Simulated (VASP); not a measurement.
## Sn (diamond): computed properties

These are r2SCAN meta-GGA, VASP's PBE PAW potentials (set 64) (plane waves; VASP) values and carry that method's errors.

```
Quantity                                                                                               Result
----------------------------------  -------------------------------------------------------------------------
space group                                                                                       Fd-3m (227)
cell                                a = 6.565 Å, b = 6.565 Å, c = 6.565 Å, α = 90.00°, β = 90.00°, γ = 90.00°
volume per atom                                                                                35.36 Å^3/atom
band gap (over mesh and band path)                                   none (metal, semimetal or under 0.01 eV)
density                                                                                            5.57 g/cm³
```

Space group Fd-3m, origin choice 1 (No. 227); a = b = c = 6.565 Å, α = β = γ = 90.00°

```tsv
atom	site	symmetry	x	y	z
Sn	8b	-43m	0.5000	0.5000	0.5000
```
(The calculation used a cell of 2 atoms; values per cell refer to that cell.)

Measured: a 6.477 Å at 0 K (computed value off by +1.4 %), as given by Daniel Mejia-Rodriguez et al., Physical Review B (2018), arXiv:1807.09216 [static lattice: zero-point anharmonic expansion removed]. Unless said otherwise, spin-orbit coupling is left out, though it shifts the bands of the heavy elements here.

The compound is Sn in the diamond structure, grey tin, stable below 13 °C. It was relaxed first. Symmetry was kept, so distortions that lower it aren't found.
